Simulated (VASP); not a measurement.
# La3In: energy above the fitted minimum against volume, fitted and tested on a withheld row

System: La3In, 3 La and 1 In in the cell, space group Pm-3m. From the study “La3In: structure and properties in VASP”.

Method: Birch-Murnaghan fit, r2SCAN; plane waves and PAW (VASP 6.6.1). Spin-orbit coupling is left out, and with elements this heavy it would split and shift bands near the Fermi level. The k-sampling is coarse for a metal, so the Fermi level, pressures and the shape of the cell carry errors. Modes at Γ alone can't show that the crystal is stable at other wave vectors. No search among competing phases was made, and a listed structure need not be the one stable at ambient conditions. All values are for a static lattice at zero temperature.

Results; the value marked ? is withheld:

```tsv
volume (Å³/atom)	energy above the fitted minimum (eV/atom)
30.705	0.01812
31.359	0.00827
32.012	0.00234
32.665	0.00004
33.319	0.00109
33.972	0.00519
34.625	?
```

Q: Choose a law, fit it, and give the withheld energy above the fitted minimum (volume = 34.625 Å³/atom).

**Law.** Energy against volume follows the Birch–Murnaghan form, which is a polynomial in the Eulerian strain: third order, a cubic in t = (V/32.665)^(−2/3) − 1. In symbols, E = c0 + c1 t + c2 t² + c3 t³, with energy above the fitted minimum in eV/atom.

**Fit.** Least squares on 6 rows gives c0 = 4.4821e-5, c1 = 0.0441608, c2 = 9.32423 and c3 = -4.29224.

```tsv
volume (Å³/atom)	t	computed	fit	computed − fit
30.705	0.042115	0.01812	0.018122	-0.000002
31.359	0.027575	0.00827	0.008263	0.000007
32.012	0.013553	0.00234	0.002345	-0.000005
32.665	0	0.00004	0.000045	-0.000005
33.319	-0.013129	0.00109	0.001082	0.000008
33.972	-0.025816	0.00519	0.005193	-0.000003
```

The slope vanishes at t = -0.002364, so the minimum lies at V = 32.665 × (1 + t)^(−3/2) = 32.78 Å³/atom. There B = V d²E/dV² = (4/9)(1 + t)² (d²E/dt²) / V = 40.4 GPa.

**Prediction.** At volume = 34.625 Å³/atom, t = -0.038103, so the law predicts 0.012137 eV/atom. The computed value is 0.01209 eV/atom, 0.000047 below the prediction. The row lies beyond the fitted rows, so this is an extrapolation. The miss is 8.4 times the rms residual of the fit, 0.000006.

Measured cost of this study's runs, whether or not they are used above (VASP, r2SCAN, La3In, 4 atoms, cutoff 400 eV), all on 4 MPI ranks of Intel Xeon 6975P-C (Granite Rapids), shared host:

| run | k-mesh | runs | wall time |
| --- | --- | --- | --- |
| cell relaxation | 5×5×5 | 1 | 36 s |
| SCF | 5×5×5 | 8 | 14 to 22 s each |
| SCF and bands | 5×5×5 | 1 | 2.6 min |
| SCF and DOS | 7×7×7 | 1 | 33 s |

[Lines on the potential files, build, host, timing and source positions are cut from VASP's logs without a mark.]

[Logs are printed without paths, hosts, clocks, repeated set-up lines and the standing remarks that a program may print on its own settings, such as how far it seeks lower states.]

[Hosts, paths, dates, database ids (printed as entryN), source tags and the programs' standing remarks are cut or masked in the printed files.]

[A measured line is paired with the nearest computed mode of its activity, which favours agreement.]

[In band tables of VASP the shares of atoms and orbitals are scaled to a sum of 1 inside the atoms' spheres.]
